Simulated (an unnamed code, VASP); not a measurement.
# BeS: VASP beside the unnamed code, part 2 of 2

Aim: how closely do two programs agree when they are given the same cell, functional and k mesh?

VASP 6.6.1 and the unnamed code.

So far: The starting structure; the unnamed code: band structure, HSE06.

## (3) VASP: band structure, HSE06

Level of this step: HSE06; plane waves and PAW (S, Be) (VASP).

The same cell, functional, mesh and smearing now go to VASP, with its own data sets and cutoff.

Lines of VASP's logs that name or quote its potential files are left out.

Input file INCAR:

```
SYSTEM = BeS
PREC = Accurate
ENCUT = 350
EDIFF = 1E-06
NELM = 100
ISMEAR = 0
SIGMA = 0.03
LREAL = .FALSE.
ALGO = Normal
LHFCALC = .TRUE.
AEXX = 0.25
GGA = PE
HFSCREEN = 0.2
LASPH = .TRUE.
NBANDS = 10
PRECFOCK = Fast
LORBIT = 11
LWAVE = .FALSE.
LCHARG = .FALSE.
KPAR = 4
```

Input file POSCAR:

```
BeS
1.0
    0.0000000000      2.4351516489      2.4351516489
    2.4351516489      0.0000000000      2.4351516489
    2.4351516489      2.4351516489      0.0000000000
S Be
1 1
Direct
    0.2500000000      0.2500000000      0.2500000000
    0.0000000000      0.0000000000      0.0000000000
```

Input file KPOINTS:

```
Automatic mesh
0
Gamma
5 5 5
0 0 0
```

Input file KPOINTS_OPT:

```
Line mode
10
Line-mode
Reciprocal
  0.00000000   0.00000000   0.00000000 GAMMA
  0.50000000   0.00000000   0.50000000 X

  0.50000000   0.00000000   0.50000000 X
  0.50000000   0.25000000   0.75000000 W

  0.50000000   0.25000000   0.75000000 W
  0.37500000   0.37500000   0.75000000 K

  0.37500000   0.37500000   0.75000000 K
  0.00000000   0.00000000   0.00000000 GAMMA

  0.00000000   0.00000000   0.00000000 GAMMA
  0.50000000   0.50000000   0.50000000 L

  0.50000000   0.50000000   0.50000000 L
  0.62500000   0.25000000   0.62500000 U

  0.62500000   0.25000000   0.62500000 U
  0.50000000   0.25000000   0.75000000 W

  0.50000000   0.25000000   0.75000000 W
  0.50000000   0.50000000   0.50000000 L

  0.50000000   0.50000000   0.50000000 L
  0.37500000   0.37500000   0.75000000 K

  0.62500000   0.25000000   0.62500000 U
  0.50000000   0.00000000   0.50000000 X
```

The projector-augmented-wave data sets are S and Be (PBE family, release 64).

The run is started by

```bash
> mpirun -np 4 vasp_std
```

Numbers of over 12 decimals in the logs are rounded to 6 here.

The log of the run:

```text
[banner, memory and clock lines left out]
running    4 mpi-ranks, on    1 nodes
 distrk:  each k-point on    1 cores,    4 groups
 distr:  one band on    1 cores,    1 groups

 POSCAR found type information on POSCAR S Be
 POSCAR found :  2 types and       2 ions
 LDA part: xc-table for (Slater+PW92), standard interpolation
 found WAVECAR, reading the header
 POSCAR, INCAR and KPOINTS ok, starting setup
 FFT: planning ... GRIDC
 FFT: planning ... GRID_SOFT
 FFT: planning ... GRID
 reading WAVECAR
 the WAVECAR file was read successfully
 initial charge from wavefunction
 entering main loop
       N       E                     dE             d eps       ncg     rms          rms(c)
DAV:   1    -0.113961642951E+02   -0.11396E+02   -0.52889E-01   228   0.567E+00    0.252E+00
DAV:   2    -0.113989480399E+02   -0.27837E-02   -0.88553E-03   246   0.680E-01    0.183E+00
DAV:   3    -0.113980134408E+02    0.93460E-03   -0.93997E-04   238   0.175E-01    0.109E+00
DAV:   4    -0.113977736364E+02    0.23980E-03   -0.28251E-04   248   0.922E-02    0.635E-01
DAV:   5    -0.113976992534E+02    0.74383E-04   -0.38265E-05   260   0.404E-02    0.359E-01
DAV:   6    -0.113976739887E+02    0.25265E-04   -0.91579E-06   238   0.245E-02    0.198E-01
DAV:   7    -0.113976659500E+02    0.80387E-05   -0.41096E-06   232   0.163E-02    0.107E-01
DAV:   8    -0.113976637749E+02    0.21751E-05   -0.15651E-06   214   0.997E-03    0.572E-02
DAV:   9    -0.113976633094E+02    0.46548E-06   -0.55860E-07   168   0.593E-03
   1 F= -.11397663E+02 E0= -.11397663E+02  d E =-.407065E-14
 Start KPOINTS_OPT (optional k-point list driver)
k-point batch [1-10\100]
       N       E                     dE             ncg
DAV:   1     0.176745480788E+03   -0.11427E+04      200
DAV:   2    -0.109003587183E+03   -0.28575E+03      276
DAV:   3    -0.126903102539E+03   -0.17900E+02      266
DAV:   4    -0.127069677953E+03   -0.16658E+00      266
DAV:   5    -0.127070852935E+03   -0.11750E-02      262
DAV:   6    -0.127070861037E+03   -0.81014E-05      258
DAV:   7    -0.127070861115E+03   -0.77886E-07      254
[...]
k-point batch [91-100\100]
       N       E                     dE             ncg
DAV:   1     0.488124879248E+02   -0.29796E+04      200
DAV:   2    -0.197917881349E+03   -0.24673E+03      280
DAV:   3    -0.211356831995E+03   -0.13439E+02      300
DAV:   4    -0.211484945837E+03   -0.12811E+00      300
DAV:   5    -0.211485468758E+03   -0.52292E-03      302
DAV:   6    -0.211485470107E+03   -0.13492E-05      290
DAV:   7    -0.211485470112E+03   -0.42026E-08      310
```

From OUTCAR (step 3):

```text
ion  position               nearest neighbor table
   1  0.250  0.250  0.250-   2 2.11   2 2.11   2 2.11   2 2.11
   2  0.000  0.000  0.000-   1 2.11   1 2.11   1 2.11   1 2.11

  LATTYP: Found a face centered cubic cell.
 ALAT       =     4.8703032978

 Subroutine GETGRP returns: Found 24 space group operations
 (whereof 24 operations were pure point group operations)

The static configuration has the point symmetry T_d .

 Found     10 irreducible k-points:

   k-points           NKPTS =     10   k-points in BZ     NKDIM =    125   number of bands    NBANDS=     10

   dimension x,y,z NGX =    24 NGY =   24 NGZ =   24
   dimension x,y,z NGXF=    48 NGYF=   48 NGZF=   48

   ENCUT  =  350.0 eV  25.72 Ry    5.07 a.u.   5.25  5.25  5.25*2*pi/ulx,y,z

   NELECT =       8.0000    total number of electrons

 k-points in reciprocal lattice and weights: Automatic mesh
   0.00000000  0.00000000  0.00000000       0.008
   0.20000000  0.00000000  0.00000000       0.064
   0.40000000  0.00000000  0.00000000       0.064
   0.20000000  0.20000000  0.00000000       0.048
   0.40000000  0.20000000  0.00000000       0.192
  -0.40000000  0.20000000  0.00000000       0.192
  -0.20000000  0.20000000  0.00000000       0.096
   0.40000000  0.40000000  0.00000000       0.048
  -0.40000000  0.40000000  0.00000000       0.096
  -0.40000000  0.40000000  0.20000000       0.192

  exchange ACFDT corr.  =         0.00000000  see jH, gK, PRB 81, 115126

 average (electrostatic) potential at core
       1 -82.7039       2 -32.6946

 E-fermi :   3.5327

 k-point     1 :       0.0000    0.0000    0.0000
  band No.  band energies     occupation
      1     -11.6179      2.00000
      2       3.3818      2.00000
      3       3.3818      2.00000
      4       3.3818      2.00000
      5      10.2767      0.00000
      6      10.2767      0.00000
      7      10.2767      0.00000
      8      10.3588      0.00000
      9      17.6561      0.00000
    ...

 k-point     2 :       0.2000    0.0000    0.0000
  band No.  band energies     occupation
      1     -11.1405      2.00000
      2       0.7514      2.00000
      3       2.9254      2.00000
      4       2.9254      2.00000
      5      10.0996      0.00000
      6      11.0349      0.00000
      7      11.0349      0.00000
      8      13.0899      0.00000
      9      16.5689      0.00000
    ...

 k-point     3 :       0.4000    0.0000    0.0000
  band No.  band energies     occupation
      1     -10.1084      2.00000
      2      -2.3742      2.00000
      3       2.3585      2.00000
      4       2.3585      2.00000
      5       9.9868      0.00000
      6      11.2434      0.00000
      7      11.2434      0.00000
      8      15.6588      0.00000
      9      18.5486      0.00000
    ...

  energy-cutoff  :      350.00
  volume of cell :       28.88
      direct lattice vectors                 reciprocal lattice vectors
     0.000000000  2.435151649  2.435151649    -0.205326022  0.205326022  0.205326022
     2.435151649  0.000000000  2.435151649     0.205326022 -0.205326022  0.205326022
     2.435151649  2.435151649  0.000000000     0.205326022  0.205326022 -0.205326022

 POSITION                                       TOTAL-FORCE (eV/Angst)
 -----------------------------------------------------------------------------------
      1.21758      1.21758      1.21758         0.000000      0.000000      0.000000
      0.00000      0.00000      0.00000        -0.000000     -0.000000     -0.000000
 -----------------------------------------------------------------------------------
    total drift:                               -0.000001      0.000000     -0.000000

  FREE ENERGIE OF THE ION-ELECTRON SYSTEM (eV)
  ---------------------------------------------------
  free  energy   TOTEN  =       -11.3976633094 eV

  energy  without entropy=      -11.3976633094  energy(sigma->0) =      -11.39766331

 total charge
# of ion       s       p       d       tot
------------------------------------------
    1        1.300   2.544   0.000   3.844
    2        0.380   0.639   0.000   1.020
--------------------------------------------------
tot          1.680   3.184   0.000   4.864

[... 3 further parts left out ...]
```

## (4) Comparison

Known differences besides the PAW data sets themselves: exact exchange at q = 0 is treated differently, which shows on coarse meshes; VASP keeps PBE cores, the unnamed code makes them for the functional; the cutoff is 420 eV in the unnamed code and 350 eV in VASP; VASP takes a coarser grid for exact exchange (PRECFOCK = Fast). Total energies have different zeros and are not compared.

Compared:

| quantity | unnamed code | VASP | difference |
| --- | --- | --- | --- |
| gap over the path points (eV) | 4.109 | 4.100 | +0.009 |

Levels at points of the path, from each program's valence-band top (eV; 3 filled, then empty):

| k (reciprocal lattice) | unnamed code | VASP |
| --- | --- | --- |
| 0.000 0.000 0.000 | 0.00 0.00 0.00 6.90 6.90 6.90 | 0.00 0.00 0.00 6.89 6.89 6.89 |
| 0.500 0.000 0.500 | -5.47 -2.83 -2.83 4.11 6.00 14.42 | -5.48 -2.83 -2.83 4.10 5.99 14.44 |
| 0.500 0.222 0.722 | -4.72 -4.05 -3.52 7.33 8.98 10.06 | -4.73 -4.05 -3.52 7.33 8.99 10.07 |
| 0.403 0.347 0.750 | -4.95 -4.35 -2.47 5.62 8.74 11.69 | -4.95 -4.35 -2.47 5.62 8.76 11.71 |
| 0.125 0.125 0.250 | -2.35 -1.21 -0.24 7.18 7.49 7.82 | -2.35 -1.21 -0.24 7.18 7.49 7.82 |
| 0.278 0.278 0.278 | -4.04 -0.72 -0.72 6.67 7.89 7.89 | -4.04 -0.72 -0.72 6.67 7.89 7.89 |
| 0.556 0.389 0.556 | -5.92 -2.46 -1.54 6.66 8.58 9.00 | -5.92 -2.46 -1.54 6.66 8.58 9.01 |
| 0.583 0.250 0.667 | -4.92 -4.32 -2.62 5.86 8.77 11.39 | -4.92 -4.33 -2.62 5.86 8.78 11.40 |
| 0.500 0.306 0.694 | -4.96 -4.04 -2.94 7.41 8.64 10.42 | -4.96 -4.05 -2.95 7.41 8.64 10.44 |
| 0.486 0.486 0.528 | -6.25 -1.21 -1.14 6.68 7.76 7.88 | -6.25 -1.21 -1.14 6.68 7.76 7.88 |

Among the levels compared (up to four filled and three empty ones at each point), filled levels agree within 5 meV and empty ones within 25 meV.

## (5) Results

```json
{
 "difference in gap over the path points (band structure, HSE06)": "0.0092 eV"
}
```

What this shows: The difference in gap over the path points is 0.0092 eV (band structure, HSE06), within the 0.08 eV picked in this series as the mark of a large difference. 1 further run on this material is not shown. How closely two codes agree says nothing of how well the functional describes the real material.

[Lines on the potential files, build, host, timing and source positions are cut from VASP's logs without a mark.]

[Logs are printed without paths, hosts, clocks, repeated set-up lines and the standing remarks that a program may print on its own settings, such as how far it seeks lower states.]

[Hosts, paths, dates, database ids (printed as entryN), source tags and the programs' standing remarks are cut or masked in the printed files.]
